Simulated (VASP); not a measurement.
# ScSi2 (P6/mmm) in VASP: settings compared

Aim: see how the results for ScSi2 move with the level of theory and the settings. Levels: revTPSS+D3, PBE. Tasks: electron localisation function, single point.

All numbers are computed with VASP 6.6.1; they aren't measurements. Logs are shortened: lines on timing, memory, paths and dates and some standing lists are left out, and cuts for length are marked.

**1. The crystal as given**

It takes space group P6/mmm (No. 191, hexagonal). The conventional cell has a = 3.660 Å, b = 3.660 Å, c = 3.870 Å, α = 90.00°, β = 90.00°, γ = 120.00°. Around Sc (site symmetry 6/mmm) lie 12 Si at 2.87 Å. Around Si (site symmetry -6m2) lie 3 Si at 2.11 Å.

**2. Electron localisation function, revTPSS+D3 (cell strained at random at fixed volume)**

File INCAR:

```
SYSTEM = ScSi2
PREC = Accurate
ENCUT = 520
EDIFF = 1E-7
ISMEAR = -1
SIGMA = 0.02
LREAL = .FALSE.
LASPH = .TRUE.
NELM = 60
ALGO = Normal
ISIF = 2
LWAVE = .FALSE.
LCHARG = .TRUE.
METAGGA = RTPSS
LMIXTAU = .TRUE.
IVDW = 11
VDW_S6 = 1.0
VDW_S8 = 1.3666
VDW_SR = 1.3491
VDW_SR8 = 1.0
LELF = .TRUE.
```

File KPOINTS:

```
regular mesh
0
Monkhorst
  8 8 7
  0 0 0
```

File POSCAR:

```
ScSi2
3.6409
    0.999991485622     -0.002715812024     -0.004586228680
   -0.502347771155      0.890779477602      0.012399956055
   -0.004849350435      0.012340080749      1.046029553132
Sc Si
1 2
Direct
    0.0000000000      0.0000000000      0.0000000000
    0.6666666667      0.3333333333      0.5000000000
    0.3333333333      0.6666666667      0.5000000000
```

Potentials or basis: VASP PAW PBE potentials, release 64 (Sc_sv, Si).

Launch:

```sh
> cat potpaw_PBE.64/Sc_sv/POTCAR potpaw_PBE.64/Si/POTCAR > POTCAR
> mpirun -np 1 vasp_std > vasp.out
```

OUTCAR:

```text
SYSTEM = ScSi2
   PREC = Accurate
   ENCUT = 520
   EDIFF = 1E-7
   ISMEAR = -1
   LREAL = .FALSE.
   LASPH = .TRUE.
   NELM = 60
   ISIF = 2
   METAGGA = RTPSS
   IVDW = 11
 IVDW          = 11

 ion  position               nearest neighbor table
   1  0.000  0.000  0.000-   3 2.82   2 2.82   2 2.84   3 2.84   2 2.85   3 2.85   2 2.85   3 2.85
                             3 2.88   2 2.88   3 2.91   2 2.91
   2  0.667  0.333  0.500-   3 2.11   3 2.12   3 2.16   1 2.82   1 2.84   1 2.85   1 2.85   1 2.88
                             1 2.91
   3  0.333  0.667  0.500-   2 2.11   2 2.12   2 2.16   1 2.82   1 2.84   1 2.85   1 2.85   1 2.88
                             1 2.91

  LATTYP: Found a triclinic cell.
 ALAT       =     3.7236905278
 B/A-ratio  =     0.9777721028
 C/A-ratio  =     1.0228548535
 COS(alpha) =     0.0092533912
 COS(beta)  =     0.0246743082
 COS(gamma) =     0.4935928582

  Lattice vectors:

 A1 = (  -1.8289980000,   3.2432390000,   0.0451470000)
 A2 = (  -3.6408690000,   0.0098880000,   0.0166980000)
 A3 = (  -0.0176560000,   0.0449290000,   3.8084890000)

Analysis of symmetry for initial positions (statically):
=====================================================================
 Subroutine PRICEL returns:
 Original cell was already a primitive cell.

 Routine SETGRP: Setting up the symmetry group for a
 triclinic supercell.

 Subroutine GETGRP returns: Found  2 space group operations
 (whereof  2 operations were pure point group operations)
 out of a pool of  2 trial point group operations.

The static configuration has the point symmetry S_2 .

Analysis of symmetry for dynamics (positions and initial velocities):
=====================================================================
 Subroutine PRICEL returns:
 Original cell was already a primitive cell.

 Routine SETGRP: Setting up the symmetry group for a
 triclinic supercell.

 Subroutine GETGRP returns: Found  2 space group operations
 (whereof  2 operations were pure point group operations)
 out of a pool of  2 trial point group operations.

The dynamic configuration has the point symmetry S_2 .

 Subroutine INISYM returns: Found  2 space group operations
 (whereof  2 operations are pure point group operations),
 and found     1 'primitive' translations

----------------------------------------------------------------------------------------

                                     Primitive cell

  volume of cell :      44.8956

  direct lattice vectors                    reciprocal lattice vectors
     3.640869000 -0.009888000 -0.016698000     0.275078482  0.155135975 -0.000554897
    -1.828998000  3.243239000  0.045147000     0.000822088  0.308848012 -0.003639690
    -0.017656000  0.044929000  3.808489000     0.001196313 -0.002980999  0.262612037

  length of vectors
     3.640920717  3.723690528  3.808794929     0.315809516  0.308870552  0.262631681

  position of ions in fractional coordinates (direct lattice)
     0.000000000  0.000000000  0.000000000
     0.666666667  0.333333333  0.500000000
     0.333333333  0.666666667  0.500000000

  ion indices of the primitive-cell ions
   primitive index   ion index
                 1           1
                 2           2
                 3           3

----------------------------------------------------------------------------------------

 KPOINTS: regular mesh

Automatic generation of k-mesh.
 Grid dimensions read from file:
 generate k-points for:    8    8    7

 Generating k-lattice:

  Cartesian coordinates                     Fractional coordinates (reciprocal lattice)
     0.034384810  0.019391997 -0.000069362     0.125000000  0.000000000  0.000000000
     0.000102761  0.038606002 -0.000454961    -0.000000000  0.125000000  0.000000000
     0.000170902 -0.000425857  0.037516005     0.000000000 -0.000000000  0.142857143

  Length of vectors
     0.039476189  0.038608819  0.037518812

  Shift w.r.t. Gamma in fractional coordinates (k-lattice)
     0.500000000  0.500000000  0.000000000

 Subroutine IBZKPT returns following result:
 ===========================================

 Found    224 irreducible k-points:

 Following reciprocal coordinates:
            Coordinates               Weight
  0.062500  0.062500  0.000000      2.000000
  0.187500  0.062500 -0.000000      2.000000
  0.312500  0.062500  0.000000      2.000000
  0.437500  0.062500  0.000000      2.000000
 -0.437500  0.062500 -0.000000      2.000000
 -0.312500  0.062500 -0.000000      2.000000
[... 16 lines left out ...]
 -0.187500  0.312500  0.000000      2.000000
 -0.062500  0.312500  0.000000      2.000000
 [... further k-points ...]
   k-points           NKPTS =    224   k-points in BZ     NKDIM =    224   number of bands    NBANDS=     13
   number of dos      NEDOS =    301   number of ions     NIONS =      3
   total plane-waves  NPLWV =  21952
   dimension x,y,z NGX =    28 NGY =   28 NGZ =   28
   dimension x,y,z NGXF=    56 NGYF=   56 NGZF=   56
   ions per type =               1   2
   NGX,Y,Z   is equivalent  to a cutoff of  12.78, 12.50, 12.22 a.u.
   NGXF,Y,Z  is equivalent  to a cutoff of  25.57, 25.00, 24.44 a.u.
 SYSTEM =  ScSi2
   PREC   = accura    normal or accurate (medium, high low for compatibility)
   ISTART =      0    job   : 0-new  1-cont  2-samecut
   ICHARG =      2    charge: 1-file 2-atom 10-const
   ISPIN  =      1    spin polarized calculation?
   LNONCOLLINEAR =      F non collinear calculations
   LSORBIT =      F    spin-orbit coupling
   LASPH  =      T    aspherical Exc in radial PAW
   ENCUT  =  520.0 eV  38.22 Ry    6.18 a.u.   6.77  6.92  7.08*2*pi/ulx,y,z
   NELM   =     60;   NELMIN=  2; NELMDL= -5     # of ELM steps
   EDIFF  = 0.1E-06   stopping-criterion for ELM
   LREAL  =      F    real-space projection
   EDIFFG = 0.1E-05   stopping-criterion for IOM
   NSW    =      0    number of steps for IOM
   IBRION =     -1    ionic relax: 0-MD 1-quasi-New 2-CG
   NFREE  =      0    steps in history (QN), initial steepest desc. (CG)
   ISIF   =      2    stress and relaxation
   ISYM   =      2    0-nonsym 1-usesym 2-fastsym
   POTIM  = 0.5000    time-step for ionic-motion
   TEBEG  =    0.0;   TEEND  =   0.0 temperature during run
   PSTRESS=    0.0 pullay stress
   NELECT =      19.0000    total number of electrons
   NUPDOWN=      -1.0000    fix difference up-down
   EMIN   =  10.00;   EMAX   =-10.00  energy-range for DOS
   EFERMI =   0.00;   METHOD = LEGACY
   ISMEAR =    -1;   SIGMA  =   0.02  broadening in eV -4-tet -1-fermi 0-gaus
   EFERMI_NEDOS =   21; number of points for ismear=-14 and -15
   IALGO  =     38    algorithm
   IMIX   =      4    mixing-type and parameters
     AMIX     =   0.40;   BMIX     =  1.00
     AMIX_MAG =   1.60;   BMIX_MAG =  1.00
  volume/ion in A,a.u.               =      14.97       100.99
  Fermi-wavevector in a.u.,A,eV,Ry     =   1.229112  2.322685 20.554543  1.510716
  Thomas-Fermi vector in A             =   2.364012
   LORBIT       =      0    0 simple, 1 ext, 2 COOP (PROOUT), +10 PAW based schemes
   METAGGA = RTPSS    functional components
   LHFCALC =     F    Hartree Fock is set to
   AEXX    =    0.0000 exact exchange contribution
   IVDW    =    11    specifies the selected vdW correction
   LEPSILON=     F    determine dielectric tensor
   LRPA    =     F    only Hartree local field effects (RPA)
 non-spin polarized calculation
  energy-cutoff  :      520.00
  volume of cell :       44.90
 maximum number of plane-waves:      1225
   NGX = 13   NGY = 13   NGZ = 15

 number of electron      19.0000000 magnetization

 Free energy of the ion-electron system (eV)
  ---------------------------------------------------
  ext. energy  EPLUGINS =         0.00000000
  ---------------------------------------------------
  free energy    TOTEN  =       -20.56065085 eV

  energy without entropy =      -20.55790801  energy(sigma->0) =      -20.55927943

 E-fermi :   9.1941     XC(G=0): -11.5401

 val. band max:        9.1925298582   @ k =  -0.0625  -0.1875   0.2857
 cond. band min:       9.1964027666   @ k =  -0.4375   0.3125   0.2857
 fundamental gap:      0.0038729084
 Fermi energy:         9.1941022095

 k-point     1 :       0.0625    0.0625    0.0000
  band No.  band energies     occupation
      1     -41.2840      2.00000
      2     -19.4404      2.00000
      3     -19.4122      2.00000
      4     -19.3902      2.00000
      5      -4.4938      2.00000
      6       4.7760      2.00000
      7       5.5244      2.00000
      8       5.8733      2.00000
      9       7.1988      2.00000
     10       9.8808      0.00000
     11      10.2236      0.00000
     12      10.8009      0.00000
     13      11.0239      0.00000

 k-point     2 :       0.1875    0.0625   -0.0000
  band No.  band energies     occupation
      1     -41.2810      2.00000
      2     -19.4353      2.00000
      3     -19.4332      2.00000
      4     -19.4156      2.00000
      5      -3.9305      2.00000
      6       3.1231      2.00000
      7       4.8682      2.00000
      8       5.9363      2.00000
      9       7.2741      2.00000
     10       9.6096      0.00000
     11      10.2838      0.00000
     12      10.6025      0.00000
     13      11.1481      0.00000

 k-point     3 :       0.3125    0.0625    0.0000
  band No.  band energies     occupation
      1     -41.2774      2.00000
      2     -19.4758      2.00000
      3     -19.4309      2.00000
      4     -19.4262      2.00000
      5      -2.9578      2.00000
      6       1.2067      2.00000
      7       4.3710      2.00000
      8       6.0751      2.00000
      9       6.9709      2.00000
     10       9.6602      0.00000
     11      10.2594      0.00000
     12      10.8866      0.00000
     13      11.2581      0.00000
[... 305 lines left out ...]
 k-point    23 :      -0.1875    0.3125    0.0000
  band No.  band energies     occupation
      1     -41.2798      2.00000
      2     -19.4653      2.00000
      3     -19.4318      2.00000
      4     -19.4039      2.00000
      5      -3.6245      2.00000
      6       2.5131      2.00000
      7       4.2649      2.00000
      8       5.9763      2.00000
      9       7.6578      2.00000
     10       9.8055      0.00000
     11       9.9220      0.00000
     12      10.5430      0.00000
     13      11.4497      0.00000

 k-point    24 :      -0.0625    0.3125    0.0000
  band No.  band energies     occupation
      1     -41.2798      2.00000
      2     -19.4717      2.00000
      3     -19.4316      2.00000
      4     -19.4000      2.00000
      5      -3.5375      2.00000
      6       2.0173      2.00000
      7       4.8285      2.00000
      8       5.9603      2.00000
      9       7.2745      2.00000
     10       9.7757      0.00000
     11      10.0500      0.00000
     12      10.9670      0.00000
     13      11.0517      0.00000

 [... further k-points ...]

------------------------ aborting loop because EDIFF is reached ----------------------------------------

 Edisp (eV)   -1.08075

 E8    (eV) :    -0.8140

  FORCE on cell =-STRESS in cart. coord.  units (eV):
  Direction    XX          YY          ZZ          XY          YZ          ZX
  --------------------------------------------------------------------------------------
  -------------------------------------------------------------------------------------
  Total       8.42466     6.84633    -1.19444    -0.00351    -0.29395     0.14753
  in kB     300.64859   244.32320   -42.62566    -0.12514   -10.49004     5.26503
  external pressure =      167.45 kB  Pullay stress =        0.00 kB

 VOLUME and BASIS-vectors are now :
 -----------------------------------------------------------------------------
  energy-cutoff  :      520.00
  volume of cell :       44.90
      direct lattice vectors                 reciprocal lattice vectors
     3.640869000 -0.009888000 -0.016698000     0.275078482  0.155135975 -0.000554897
    -1.828998000  3.243239000  0.045147000     0.000822088  0.308848012 -0.003639690
    -0.017656000  0.044929000  3.808489000     0.001196313 -0.002980999  0.262612037

 POSITION                                       TOTAL-FORCE (eV/Angst)
 -----------------------------------------------------------------------------------
      0.00000      0.00000      0.00000        -0.000000      0.000000      0.000000
      1.80875      1.09695      1.90816        -0.178720     -0.600484     -0.010462
     -0.01454      2.18133      1.92878         0.178720      0.600484      0.010462
 -----------------------------------------------------------------------------------
    total drift:                               -0.000000      0.000000      0.000000

  FREE ENERGIE OF THE ION-ELECTRON SYSTEM (eV)
  ---------------------------------------------------
  free  energy   TOTEN  =       -21.6414040167 eV

  energy  without entropy=      -21.6386611701  energy(sigma->0) =      -21.64003259
```

Run time: 6.4 min. Hardware: 1 thread of Intel Xeon Platinum 8559C (Emerald Rapids), shared host; peak memory 0.28 GiB.

Results:

```
Free energy                : -21.6414 eV
Pressure                   : 16.7 GPa
Largest force              : 0.627 eV/Å
Dispersion energy per atom : -0.360 eV
```

Forces on the atoms (eV/Å):
```
Sc   0.000  0.000  0.000
Si  -0.179 -0.600 -0.010
Si   0.179  0.600  0.010
```

Levels at points of the mesh, in eV from the Fermi level:
| k point | band 5 | band 6 | band 7 | band 8 | band 9 | band 10 | band 11 | band 12 | band 13 |
| --- | --- | --- | --- | --- | --- | --- | --- | --- | --- |
| (0.06, 0.06, 0.00) | -13.69 | -4.42 | -3.67 | -3.32 | -2.00 | 0.69 | 1.03 | 1.61 | 1.83 |

Caveat: the PAW data sets were made with another functional, which shifts forces and pressure a little; pairwise dispersion overbinds metals, which lowers pressure and volume.

**3. Single point, PBE**

File INCAR:

```
PREC = Accurate
ENCUT = 520
EDIFF = 1E-6
ISMEAR = 0
SIGMA = 0.1
LREAL = False
LASPH = True
NELM = 60
ALGO = Fast
ISIF = 2
LWAVE = False
LCHARG = False
GGA = PE
NBANDS = 16
```

File KPOINTS:

```
Automatic mesh
0
Gamma
  8 8 7
```

File POSCAR:

```
ScSi2
1.0
    3.6600000000      0.0000000000      0.0000000000
   -1.8300000000      3.1696529779      0.0000000000
    0.0000000000      0.0000000000      3.8700000000
Sc Si
1 2
Cartesian
    0.0000000000      0.0000000000      0.0000000000
    1.8300000002      1.0565509925      1.9350000000
   -0.0000000002      2.1131019854      1.9350000000
```

Potentials or basis: VASP PAW PBE potentials, release 64 (Sc_sv, Si).

Launch:

```sh
> cat potpaw_PBE.64/Sc_sv/POTCAR potpaw_PBE.64/Si/POTCAR > POTCAR
> mpirun -np 1 vasp_std > vasp.out
```

It took 40 s on 1 thread of Intel Xeon Platinum 8488C (Sapphire Rapids), shared host; peak memory 0.16 GiB.

Results (log left out):

```
Free energy            : -17.3436 eV
Pressure               : 25.2 GPa
Band gap on the k mesh : none (metal or under the smearing width)
```

Stress tensor (GPa, compression positive):
```
37.22  0.00  0.00
 0.00 37.22  0.00
 0.00  0.00  1.12
```

Levels at points of the mesh, in eV from the Fermi level:
| k point | band 7 | band 8 | band 9 | band 10 | band 11 | band 12 |
| --- | --- | --- | --- | --- | --- | --- |
| (0.00, 0.00, 0.00) | -3.48 | -3.48 | -2.09 | 1.06 | 1.06 | 1.17 |
| (0.50, 0.00, 0.00) | -4.53 | -3.24 | -2.77 | 0.47 | 0.76 | 2.25 |

Caveat: so large a pressure means that the cell lies far from this level's equilibrium, or that cutoff or potentials fall short.

**4. Single point, PBE**

File run.py:

```python
from ase.calculators.vasp import Vasp
from ase.dft.bandgap import bandgap
from ase.io import read

atoms = read('ScSi2.xyz')
calc = Vasp(
    directory='calc',
    xc='pbe',
    pp='PBE',
    setups='materialsproject',
    prec='Accurate',
    encut=520,
    ediff=1e-06,
    ismear=0,
    sigma=0.1,
    lreal=False,
    lasph=True,
    nelm=100,
    algo='Normal',
    isif=2,
    lwave=False,
    lcharg=False,
    kpts=[8, 8, 7],
    gamma=True,
    nbands=16,
)
atoms.calc = calc

print('energy (eV):', atoms.get_potential_energy())
print('free energy (eV):', atoms.get_potential_energy(force_consistent=True))
print('forces (eV/A):')
print(atoms.get_forces())
print('stress (eV/A^3, Voigt):', atoms.get_stress())
print('Fermi level (eV):', calc.get_fermi_level())
gap, top, bottom = bandgap(calc)
print('band gap (eV):', gap, 'from (spin, k, band)', top, 'to', bottom)
```

File ScSi2.xyz:

```xyz
3
Lattice="3.6600000000 0.0000000000 0.0000000000 -1.8300000000 3.1696529779 0.0000000000 0.0000000000 0.0000000000 3.8700000000" Properties=species:S:1:pos:R:3 pbc="T T T"
Sc     0.0000000000      0.0000000000      0.0000000000
Si     1.8300000002      1.0565509925      1.9350000000
Si    -0.0000000002      2.1131019854      1.9350000000
```

Launch:

```sh
> python run.py
```

Wall time 24 s (1 thread of Intel Xeon Platinum 8488C (Sapphire Rapids), shared host); peak memory 0.17 GiB.

Results (log left out):

```
Free energy            : -17.3436 eV
Pressure               : 25.2 GPa
Band gap on the k mesh : none (metal or under the smearing width)
```

Stress tensor (GPa, compression positive):
```
37.20  0.00  0.00
 0.00 37.20  0.00
 0.00  0.00  1.10
```

Levels at points of the mesh, in eV from the Fermi level:
```tsv
k point	band 7	band 8	band 9	band 10	band 11	band 12
(0.00, 0.00, 0.00)	-3.48	-3.48	-2.09	1.06	1.06	1.17
(0.50, 0.00, 0.00)	-4.53	-3.24	-2.77	0.47	0.76	2.25
```

Caveat: so large a pressure means that the cell lies far from this level's equilibrium, or that cutoff or potentials fall short.
